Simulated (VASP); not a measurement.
# Relaxed cell of YSb: a test of cutoff and mesh, part 2 of 2

How far does the relaxed cell of YSb depend on cutoff and k mesh? The starting structure is a measured crystal structure from the Crystallography Open Database.

VASP 6.6.1.

Results so far: reference 28.66 Å³ an atom; a cutoff of 200 eV 28.55 Å³ an atom; a 4×4×4 mesh 28.74 Å³ an atom.

### Step 5. Relaxation with a cutoff of 600 eV

Level of this step: PBEsol; plane waves and PAW (Sb, Y_sv) (VASP).

Against step 2 the input has ENCUT = 600.

Contents of INCAR:

```
SYSTEM = YSb
PREC = Accurate
ENCUT = 600
EDIFF = 1E-06
NELM = 100
ISMEAR = 1
SIGMA = 0.1
LREAL = .FALSE.
ALGO = Normal
GGA = PS
NBANDS = 14
LORBIT = 11
LWAVE = .FALSE.
LCHARG = .FALSE.
KPAR = 2
IBRION = 2
NSW = 50
ISIF = 3
EDIFFG = -0.01
```

Contents of POSCAR:

```
YSb
1.0
    0.0000000000      3.0822500000      3.0822500000
    3.0822500000      0.0000000000      3.0822500000
    3.0822500000      3.0822500000      0.0000000000
Sb Y
1 1
Direct
    0.0000000000      0.0000000000      0.0000000000
    0.5000000000      0.5000000000      0.5000000000
```

Contents of KPOINTS:

```
Automatic mesh
0
Gamma
8 8 8
0 0 0
```

Potentials, in the order of the species: Sb and Y_sv (PBE family, release 64).

Started as:

```bash
$ mpirun -np 2 vasp_std
```

Output:

```text
[... set-up lines as in an earlier step ...]
 entering main loop
       N       E                     dE             d eps       ncg     rms          rms(c)
DAV:   1     0.614945680832E+02    0.61495E+02   -0.76697E+03   812   0.111E+03
DAV:   2    -0.991586361221E+01   -0.71410E+02   -0.68050E+02  1066   0.237E+02
DAV:   3    -0.144560289555E+02   -0.45402E+01   -0.44906E+01  1362   0.416E+01
DAV:   4    -0.145904786317E+02   -0.13445E+00   -0.13435E+00  1028   0.637E+00
[...]
DAV:  11    -0.137721753863E+02   -0.94003E-05   -0.79936E-05   958   0.838E-02    0.751E-02
DAV:  12    -0.137721727894E+02    0.25970E-05   -0.52057E-06  1026   0.192E-02    0.113E-02
DAV:  13    -0.137721719905E+02    0.79888E-06   -0.13775E-06   836   0.619E-03
   1 F= -.13772172E+02 E0= -.13772117E+02  d E =-.137722E+02
[...]
N       E                     dE             d eps       ncg     rms          rms(c)
DAV:   1    -0.138794654748E+02   -0.10729E+00   -0.20379E+00  1162   0.976E+00    0.239E+00
[...]
DAV:   9    -0.137749825388E+02   -0.24235E-06   -0.22577E-06   836   0.152E-02
   2 F= -.13774983E+02 E0= -.13774942E+02  d E =-.281055E-02
 trial-energy change:   -0.002811  1 .order   -0.002661   -0.017398    0.012076
 step:   0.5976(harm=  0.5903)  dis= 0.00000  next Energy=   -13.777403 (dE=-0.523E-02)
[...]
N       E                     dE             d eps       ncg     rms          rms(c)
DAV:   1    -0.137935816820E+02   -0.18599E-01   -0.31760E-01  1160   0.392E+00    0.948E-01
DAV:   2    -0.137813384081E+02    0.12243E-01   -0.37464E-02  1088   0.145E+00    0.552E-01
DAV:   3    -0.137766845615E+02    0.46538E-02   -0.19665E-02  1370   0.794E-01    0.480E-01
DAV:   4    -0.137773497164E+02   -0.66515E-03   -0.10802E-03   926   0.277E-01    0.169E-01
DAV:   5    -0.137773959871E+02   -0.46271E-04   -0.13316E-03  1364   0.165E-01    0.361E-02
DAV:   6    -0.137774231355E+02   -0.27148E-04   -0.61509E-05  1032   0.531E-02    0.179E-02
DAV:   7    -0.137774249781E+02   -0.18426E-05   -0.85191E-06  1088   0.153E-02    0.140E-02
DAV:   8    -0.137774252355E+02   -0.25741E-06   -0.19378E-06   922   0.135E-02
   3 F= -.13777425E+02 E0= -.13777390E+02  d E =-.525324E-02
[...]
reached required accuracy - stopping structural energy minimisation
```

Elapsed: 23 s, on 2 MPI ranks of Intel Xeon 6975P-C (Granite Rapids), shared host; peak memory 0.47 GiB.

Parts of OUTCAR (step 5):

```text
  Total       -0.0025514     -0.0025514     -0.0025514      0.0000000      0.0000000     -0.0000000
  in kB       -0.0713017     -0.0713017     -0.0713017      0.0000000      0.0000000     -0.0000000
  external PRESSURE =      -0.0713017 kB  Pullay stress =       0.0000000 kB

 POSITION                                       TOTAL-FORCE (eV/Angst)
 -----------------------------------------------------------------------------------
      0.00000      0.00000      0.00000         0.000000     -0.000000     -0.000000
      3.06046      3.06046      3.06046        -0.000000      0.000000      0.000000
 -----------------------------------------------------------------------------------
    total drift:                                0.000000      0.000000      0.000000

  FREE ENERGIE OF THE ION-ELECTRON SYSTEM (eV)
  ---------------------------------------------------
  free  energy   TOTEN  =       -13.7774252355 eV

  energy  without entropy=      -13.7773209137  energy(sigma->0) =      -13.77739046

[... 2 parts as in an earlier step ...]

[... 2 further parts left out ...]
[key lines of the parts left out:]
E-fermi :   5.2423
```

With a cutoff of 600 eV the cell ends at 28.666 Å³ an atom, +0.01 % from the reference.

### Step 6. Relaxation with a 12×12×12 mesh

Against step 2 the input has a 12×12×12 mesh.

INCAR, as its differences from that of step 5:

```diff
@@ -2,3 +2,3 @@
 PREC = Accurate
-ENCUT = 600
+ENCUT = 450
 EDIFF = 1E-06
```

POSCAR is that of step 5.

Contents of KPOINTS:

```
Automatic mesh
0
Gamma
12 12 12
0 0 0
```

Started as:

```bash
$ mpirun -np 2 vasp_std
```

Output:

```text
[... set-up lines as in an earlier step ...]
 entering main loop
       N       E                     dE             d eps       ncg     rms          rms(c)
DAV:   1     0.488145364302E+02    0.48815E+02   -0.64916E+03  2016   0.886E+02
DAV:   2    -0.105243788669E+02   -0.59339E+02   -0.56382E+02  2588   0.203E+02
DAV:   3    -0.144961799149E+02   -0.39718E+01   -0.39299E+01  3544   0.371E+01
DAV:   4    -0.145902084455E+02   -0.94029E-01   -0.93986E-01  2324   0.538E+00
[...]
DAV:  11    -0.137733534643E+02   -0.99966E-05   -0.84559E-05  2408   0.850E-02    0.817E-02
DAV:  12    -0.137733507550E+02    0.27093E-05   -0.54007E-06  2520   0.201E-02    0.144E-02
DAV:  13    -0.137733499664E+02    0.78861E-06   -0.12629E-06  1910   0.612E-03
   1 F= -.13773350E+02 E0= -.13773343E+02  d E =-.137733E+02
[...]
N       E                     dE             d eps       ncg     rms          rms(c)
DAV:   1    -0.138884719663E+02   -0.11512E+00   -0.21860E+00  2826   0.101E+01    0.249E+00
[...]
DAV:   9    -0.137764403415E+02    0.30921E-07   -0.17877E-06  2134   0.132E-02
   2 F= -.13776440E+02 E0= -.13776406E+02  d E =-.309038E-02
 trial-energy change:   -0.003090  1 .order   -0.002922   -0.018641    0.012796
 step:   0.6007(harm=  0.5930)  dis= 0.00000  next Energy=   -13.778985 (dE=-0.563E-02)
[...]
N       E                     dE             d eps       ncg     rms          rms(c)
DAV:   1    -0.137961624219E+02   -0.19722E-01   -0.33648E-01  2826   0.402E+00    0.978E-01
DAV:   2    -0.137831243072E+02    0.13038E-01   -0.39471E-02  2734   0.149E+00    0.562E-01
DAV:   3    -0.137782321076E+02    0.48922E-02   -0.20068E-02  3466   0.803E-01    0.489E-01
DAV:   4    -0.137789303192E+02   -0.69821E-03   -0.10814E-03  2286   0.279E-01    0.168E-01
DAV:   5    -0.137789785299E+02   -0.48211E-04   -0.13944E-03  3406   0.168E-01    0.382E-02
DAV:   6    -0.137790066861E+02   -0.28156E-04   -0.59688E-05  2398   0.533E-02    0.187E-02
DAV:   7    -0.137790086917E+02   -0.20055E-05   -0.87657E-06  2868   0.151E-02    0.150E-02
DAV:   8    -0.137790088552E+02   -0.16350E-06   -0.28310E-06  2256   0.164E-02
   3 F= -.13779009E+02 E0= -.13778984E+02  d E =-.565889E-02
[...]
reached required accuracy - stopping structural energy minimisation
```

Wall time 30 s (2 MPI ranks); peak memory 0.42 GiB.

From OUTCAR (step 6):

```text
  Total       -0.0006623     -0.0006623     -0.0006623     -0.0000000      0.0000000      0.0000000
  in kB       -0.0185241     -0.0185241     -0.0185241     -0.0000000      0.0000000      0.0000000
  external PRESSURE =      -0.0185241 kB  Pullay stress =       0.0000000 kB

 POSITION                                       TOTAL-FORCE (eV/Angst)
 -----------------------------------------------------------------------------------
      0.00000      0.00000      0.00000         0.000000      0.000000      0.000000
      3.05958      3.05958      3.05958        -0.000000     -0.000000     -0.000000
 -----------------------------------------------------------------------------------
    total drift:                                0.000000     -0.000000      0.000000

  FREE ENERGIE OF THE ION-ELECTRON SYSTEM (eV)
  ---------------------------------------------------
  free  energy   TOTEN  =       -13.7790088552 eV

  energy  without entropy=      -13.7789345750  energy(sigma->0) =      -13.77898410

[... 1 part as in an earlier step ...]

[... 3 further parts left out ...]
[key lines of the parts left out:]
E-fermi :   5.2552
```

The log as kept lacks single lines of electronic cycles.

With a 12×12×12 mesh the cell ends at 28.641 Å³ an atom, -0.07 % from the reference.

### Step 7. All runs side by side

```csv
run,volume (Å³/atom),change (%),pressure left (GPa),core minutes
reference,28.661,-,-0.01,0.48
a cutoff of 200 eV,28.549,-0.39,0.0,0.173
a 4×4×4 mesh,28.743,0.28,0.01,0.247
a cutoff of 600 eV,28.666,0.01,-0.01,0.767
a 12×12×12 mesh,28.641,-0.07,0.0,1.0
```

Core minutes are wall time times ranks, summed over the relaxations behind a row (those for a bulk modulus apart), on shared hosts.

### Step 8. Outcome

```
volume of the reference                          : 28.66 Å³/atom
volume against the reference, a cutoff of 200 eV : -0.39 %
volume against the reference, a 4×4×4 mesh       : +0.28 %
volume against the reference, a cutoff of 600 eV : +0.01 %
volume against the reference, a 12×12×12 mesh    : -0.07 %
```

In words: The volume moves most with a cutoff of 200 eV: -0.39 % against the reference (450 eV, 8×8×8 mesh). On finer settings it changes by +0.01 % with a cutoff of 600 eV and -0.07 % with a 12×12×12 mesh. A cell that shrinks at the lower cutoff is the usual mark of Pulay stress, the error that a plane-wave basis makes when it is kept while the volume changes. Further runs on this material are not shown.

[Lines on the potential files, build, host, timing and source positions are cut from VASP's logs without a mark.]

[Logs are printed without paths, hosts, clocks, repeated set-up lines and the standing remarks that a program may print on its own settings, such as how far it seeks lower states.]

[Hosts, paths, dates, database ids (printed as entryN), source tags and the programs' standing remarks are cut or masked in the printed files.]
